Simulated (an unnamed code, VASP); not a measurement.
**BP: VASP beside the unnamed code**

Aim: how closely do two programs agree when they are given the same cell, functional and k mesh? The cell is taken from a series of runs on this material, whose earlier steps may have relaxed, scaled, displaced or heated it; both programs get it as it stands.

Method: plane waves, with VASP 6.6.1 beside it; PBE, in the unnamed code.

## (1) The starting structure

The structure is trigonal, space group R3m (No. 160). The conventional cell has a = 3.087 Å, b = 3.087 Å, c = 7.945 Å, α = 90.00°, β = 90.00°, γ = 120.00°. Nearest to B lie 4 P at 1.91 to 1.96 Å. Nearest to P lie 4 B at 1.91 to 1.96 Å. Farther neighbours are not listed.

## (2) the unnamed code: zone-centre phonons, PBE, pair 1

The unnamed code runs on its PAW soft_1 files.

Second derivatives magnify differences that forces hide, and they need a tight electronic threshold.

Input file input.yaml:

```yaml
crystal:
  lattice:
    - [0.0735149648, 2.2566562132, 2.2566562132]
    - [2.2566562132, 0.0735149648, 2.2566562132]
    - [2.2566562132, 2.2566562132, 0.0735149648]
  atoms:
    - { symbol: B, position: [-0.0015872559, -0.0015872559, -0.0015872559] }
    - { symbol: P, position: [0.7515872559, 0.7515872559, 0.7515872559] }
kpoints:
  mp_grid: { grid: [12, 12, 12] }
hamiltonian:
  xc: pbe
  pseudopotentials: { kind: paw, paw: { folder: soft_1 } }
scf:
  occupations: { method: fixed }
output:
  eigenvalues: true
phonons:
  method: dfpt
  dielectric: true
  rigid_motions: translations
```

The run is started by

```sh
$ dft run input.yaml --threads 4 --pin off --max-ram 10240MiB --backend cpu --events-out ev --progress --plain --runs-dir out
```

Numbers of over 12 decimals in the logs are rounded to 6 here.

The log of the run:

```text
Engine: dft, aarch64-unknown-linux-gnu
Pseudopotentials: kind: paw
Pseudopotential: B, paw, valence charge 3, recommended cutoff 420 eV (normal), soft_1/B.paw
Pseudopotential: P, paw, valence charge 5, recommended cutoff 420 eV (normal), soft_1/P.paw
Functional definition: PBE
  parameter kappa = 0.804
  parameter beta = 0.066725
  exchange = pbe_x(kappa = kappa, mu = beta*pi^2/3)
  correlation = pbe_c(beta = beta)
Crystal: 2 atoms, lattice volume = 21.861 Å³
Basis set: ecut = 420 eV, 423 PW (Γ), exchange–correlation on 48×48×48 points (8 copies of the dense FFT grid, shifted against one another)
Bands: 8, of which v1, the nominal top of the filled ones, is band 4 counted from 1 (3 counted from 0)
Symmetry: 6 space group operations
k-points: 476 of 1728 (irreducible under 2 space group operations, time reversal used)
Non-local potential: B, projectors of the file, l = 0: 2, l = 1: 2, l = 2: 1
Non-local potential: P, projectors of the file, l = 0: 2, l = 1: 2, l = 2: 1
PAW form: soft (Blöchl's): semilocal exchange-correlation on the pseudo side does not see the compensation charge
PAW one-centre angular grid: B, 110 points (default); XC on 64 Gauss nodes
PAW one-centre angular grid: P, 110 points (default); XC on 64 Gauss nodes
Initial density: superposition of atomic densities (chi_scale 0.1, normalization cell, long waves kept (reshape's long-wave potential 0.00 eV rms))
Initial wavefunctions: pseudopotential atomic-orbital guess
Functional: x = pbe(κ = 0.804, μ = 0.219515), c = pbe(β = 0.066725)
SCF iter   1: F=—  HF=-913.193617 eV  |F-HF|=—  |Δ(HF+E_count)|=         —  Δρ=1.02e-1  dr2=2.54e0  ethr=3.10e-3  ⟨swp⟩=5.0  Hψ=27532  notcnv=0  defer=912
preconditioner: auto → none  [insulator: Δε(μ)=1.768 eV  Ē_g=13.465 eV  n_scr=0 (ndim 8)  ℏωp=22.5 eV  f_vac=0.000  ε∞_Penn≈3.8]
SCF iter   2: F=—  HF=-912.380012 eV  |F-HF|=—  |Δ(HF+E_count)|=   8.14e-1  Δρ=3.19e-2  dr2=1.64e-1  ethr=3.10e-3  ⟨swp⟩=2.5  Hψ=10677  notcnv=0  defer=860
SCF iter   3: F=—  HF=-912.338499 eV  |F-HF|=—  |Δ(HF+E_count)|=   4.15e-2  Δρ=1.22e-2  dr2=2.04e-2  ethr=2.05e-3  ⟨swp⟩=3.0  Hψ=6671  notcnv=0  defer=931
SCF iter   4: F=—  HF=-912.335153 eV  |F-HF|=—  |Δ(HF+E_count)|=   3.35e-3  Δρ=1.57e-3  dr2=2.53e-4  ethr=2.55e-4  ⟨swp⟩=3.0  Hψ=6476  notcnv=0  defer=943
SCF iter   5: F=—  HF=-912.335206 eV  |F-HF|=—  |Δ(HF+E_count)|=   5.29e-5  Δρ=1.06e-4  dr2=1.35e-6  ethr=3.17e-6  ⟨swp⟩=3.0  Hψ=6433  notcnv=0  defer=945
SCF iter   6: F=—  HF=-912.335208 eV  |F-HF|=—  |Δ(HF+E_count)|=   1.71e-6  Δρ=1.49e-5  dr2=2.75e-8  ethr=1.69e-8  ⟨swp⟩=2.3  Hψ=5607  notcnv=0  defer=873
SCF iter   7: F=—  HF=-912.335208 eV  |F-HF|=—  |Δ(HF+E_count)|=   3.46e-8  Δρ=2.39e-6  dr2=1.21e-9  ethr=3.43e-10  ⟨swp⟩=2.1  Hψ=5650  notcnv=0  defer=874
SCF iter   8: F=-912.335208 eV  HF=-912.335208 eV  |F-HF|=6.48e-12  |Δ(HF+E_count)|=  2.32e-10  Δρ=2.81e-7  dr2=1.01e-11  ethr=1.25e-12  ⟨swp⟩=10.3  Hψ=28596  notcnv=0
SCF 1 converged in 8 iterations: F = -912.335208 eV  dr2 = 1.01e-11
  greatest PAW one-centre occupation: 0.769 electrons in one spin orbital (limit 2), on the P atom at site 1 (counted from 0), in its partial waves of l = 0
NSCF: frozen V_eff on 32 k-points
DFPT response loops at Γ: preconditioner auto → none (the input reference at scf.mixing.eps_inf says where Resta's filter doesn't serve); β = 0.50; Broyden in place of MSR1
── the response to a field inside a basis, on 12×12×12 k-points: an SCF that follows is theirs, and a resumed run solves both again ──
Bands: 5, of which v1, the nominal top of the filled ones, is band 4 counted from 1 (3 counted from 0)
k-points: 182 of 1728 (time reversal used)
Initial density: handed on by an earlier stage of this run
Initial wavefunctions: pseudopotential atomic-orbital guess (no wavefunctions were taken with the density)
Eigensolver: Dense (182 Hₖ)
SCF iter   1: F=—  HF=-912.335200 eV  |F-HF|=—  |Δ(HF+E_count)|=         —  Δρ=1.10e-4  dr2=3.61e-7  ethr=1.00e-1
preconditioner: auto → none  [insulator: Δε(μ)=1.015 eV  Ē_g=10.153 eV  n_scr=0 (ndim 8)  ℏωp=22.5 eV  f_vac=0.000  ε∞_Penn≈5.9]
SCF iter   2: F=-912.335201 eV  HF=-912.335201 eV  |F-HF|=4.02e-7  |Δ(HF+E_count)|=   1.17e-6  Δρ=5.61e-5  dr2=9.52e-8  ethr=4.51e-9
SCF 1 converged in 2 iterations: F = -912.335201 eV  dr2 = 9.52e-8
DFPT response loops at Γ: mixed as the last ones told, above
SCF converged after 8 iterations
Free energy (F): -912.335208 eV
Harris-Foulkes:  -912.335208 eV  (|F-HF|=6.48e-12)
Internal energy: -912.335208 eV  (E = F + TS)
E sigma→0 (E₀):  -912.335208 eV
Fermi energy:    10.364396 eV
--- Per-component energies (eV) ---
  E_band       = 27.401755
  E_kinetic    = 124.128849
  E_local      = -56.741891  (includes V_loc(G=0)·N_el)
  E_nonlocal   = 40.182357
  E_hartree    = 16.380406
  E_xc         = -107.987755
  E_vxc        = -102.600582  (∫ρ·V_xc dr)
  E_paw        = -636.436940  (= ΣΔE_a)
  E_vpaw       = -10.327784  (= ΣTr[D̂ρ^β])
  E_aug_tail   = 0.000006  (compensation charges beyond the density's cutoff)
  E_ewald      = -291.860240
  E_smearing   = -0.000000  (= −TS)
  E_closure    = -0.000000  (closes the sum)
  Σ components = -912.335208   (vs F -912.335208, Δ=0.00e0)
--- Band table (eV; the first three rows and the last of 476) ---
  k-point 0: bands = ["-5.8925", "9.7896", "10.3644", "10.3644", "13.0307", "13.9775", "13.9775", "18.6919"]
  k-point 1: bands = ["-5.7568", "9.3042", "9.6600", "10.1154", "13.3777", "14.2541", "14.3003", "19.0269"]
  k-point 2: bands = ["-5.3523", "7.4054", "9.1563", "9.5948", "14.0045", "14.5391", "14.9286", "19.7332"]
  k-point 475: bands = ["-2.7123", "0.5865", "8.7291", "8.7291", "15.0619", "15.2425", "15.2425", "20.8967"]
--- Phonons (Γ-DFPT): 2 representative perturbations + reference, on 476 of 1728 k-points (Σ response iterations 6) ---
  k mesh reduced under 2 symmetry operations, with k and −k counted as one. Each operation leaves every solved perturbation unchanged. A smaller set is not considered because the run solves the response to a homogeneous field
  ASR residual: 3.152e-5 → 0.000e0 eV/Å²; symmetrization residual: 2.682e-7 eV/Å²
  ASR residual per site (eV/Å²): 3.15e-5 6.78e-6
  Γ frequencies (cm⁻¹): 0.00 0.00 0.00 829.11 872.99 872.99
  ε∞ (high-frequency dielectric tensor):
        9.221566     0.157945     0.157945
        0.157945     9.221566     0.157945
        0.157945     0.157945     9.221566
  ε⁰ (static dielectric tensor: ions relaxed, cell fixed):
        9.423590     0.147900     0.147900
        0.147900     9.423590     0.147900
        0.147900     0.147900     9.423590
  ε⁰ − ε∞ (ionic part):
        0.202024    -0.010045    -0.010045
       -0.010045     0.202024    -0.010045
       -0.010045    -0.010045     0.202024
  softest optical mode at Γ: 829.11 cm⁻¹; the repairs (sum rule, projections) moved no ω² at Γ by more than (1.11 cm⁻¹)²
  Born effective charges Z* (e; rows j = field, columns β = displacement):
    site 0:
        -0.72812    0.03043    0.03043
         0.03043   -0.72812    0.03043
         0.03043    0.03043   -0.72812
    site 1:
         0.72812   -0.03043   -0.03043
        -0.03043    0.72812   -0.03043
        -0.03043   -0.03043    0.72812
  Z* charge neutrality: 1.963e-3 e pre-enforcement
  solved inside a basis spanned on kpoints, on 12×12×12 k-points, its susceptibility summed on 16×16×16: ε∞ is read to err by 3.2e-2, Z* by 6.8e-3 e (field_mesh: kpoints solves on kpoints); Z* is corrected for what the basis lacks
  optical modes at Γ without the LO–TO term, one row a degenerate level:
      ω (cm⁻¹)  modes    IR ((D/Å)²/amu)
        829.11      1             1.2819
        872.99      2             3.3132
  optical modes at Γ + LO–TO along q̂ = [1.0000, 0.0000, 0.0000]:
      ω (cm⁻¹)  modes    IR ((D/Å)²/amu)
        831.45      1             1.2848
        872.99      1             1.6566
        880.03      1             1.6537
  optical modes at Γ + LO–TO along q̂ = [0.0000, 1.0000, 0.0000]:
      ω (cm⁻¹)  modes    IR ((D/Å)²/amu)
        831.45      1             1.2848
        872.99      1             1.6566
        880.03      1             1.6537
  optical modes at Γ + LO–TO along q̂ = [0.0000, 0.0000, 1.0000]:
      ω (cm⁻¹)  modes    IR ((D/Å)²/amu)
        831.45      1             1.2848
        872.99      1             1.6566
        880.03      1             1.6537
```

Wall time 13 s (4 threads of Arm Neoverse V2, shared host); peak memory 0.62 GiB.

(Continued in part 2 of 3.)

[Lines on the potential files, build, host, timing and source positions are cut from VASP's logs without a mark.]

[Logs are printed without paths, hosts, clocks, repeated set-up lines and the standing remarks that a program may print on its own settings, such as how far it seeks lower states.]

[Hosts, paths, dates, database ids (printed as entryN), source tags and the programs' standing remarks are cut or masked in the printed files.]

[VASP runs that did not converge can be left out without a line of their own.]
